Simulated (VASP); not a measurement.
## K3BrCl2 (strained database structure): one PBE single-point calculation in two programs

```cif
data_structure
_symmetry_space_group_name_H-M 'P 1'
_symmetry_Int_Tables_number 1
_cell_length_a 4.5231
_cell_length_b 4.6673
_cell_length_c 11.0875
_cell_angle_alpha 90.000
_cell_angle_beta 90.000
_cell_angle_gamma 118.983
_cell_volume 204.75
loop_
_atom_site_label
_atom_site_type_symbol
_atom_site_fract_x
_atom_site_fract_y
_atom_site_fract_z
_atom_site_occupancy
K1 K 0.00000 0.00000 0.50000 1
K2 K 0.33190 0.66380 0.17752 1
K3 K 0.66810 0.33620 0.82248 1
Br1 Br 0.00000 0.00000 0.00000 1
Cl1 Cl 0.33408 0.66817 0.66109 1
Cl2 Cl 0.66592 0.33183 0.33891 1
```

Datasets and cutoffs are each program's own. VASP's cell holds 48 valence electrons and the unnamed code's 48. The unnamed code's stress includes a Pulay correction; VASP's doesn't.

Cutoffs: 520 eV in VASP, 420 eV in the unnamed code. k meshes: 6×6×2 and 6×6×2.

|  | VASP | unnamed code |
| --- | --- | --- |
| gap between bands v and c | 4.47 eV | 4.48 eV |
| least direct gap | 4.47 eV | 4.48 eV |
| pressure | 0.0 GPa | 0.0 GPa |

Band v is the last that the valence electrons fill when counted band by band, and c is the next. Levels in eV from the top of v, the unnamed code:

```json
{"point": "Γ", "v−1": "-0.08", "v": "0.00", "c": "4.48", "c+1": "6.26"}
{"point": "M", "v−1": "-0.37", "v": "-0.25", "c": "6.01", "c+1": "6.85"}
{"point": "K", "v−1": "-0.52", "v": "-0.38", "c": "6.88", "c+1": "7.08"}
{"point": "A", "v−1": "-0.08", "v": "-0.01", "c": "5.09", "c+1": "5.13"}
{"point": "L", "v−1": "-0.39", "v": "-0.25", "c": "6.39", "c+1": "6.46"}
{"point": "H", "v−1": "-0.55", "v": "-0.39", "c": "7.17", "c+1": "7.33"}
```

VASP:

```
point    v−1      v     c   c+1
    Γ  -0.08   0.00  4.47  6.26
    M  -0.37  -0.25  6.02  6.85
    K  -0.52  -0.38  6.88  7.08
    A  -0.08  -0.01  5.09  5.13
    L  -0.39  -0.25  6.40  6.46
    H  -0.55  -0.39  7.17  7.33
```

Time and hardware: the PBE single point behind this (6 atoms in its input) needed 2.7 min of wall time on one MPI rank of Intel Xeon Platinum 8488C. Command: `mpirun -np 1 vasp_std`. The host was shared with other jobs.
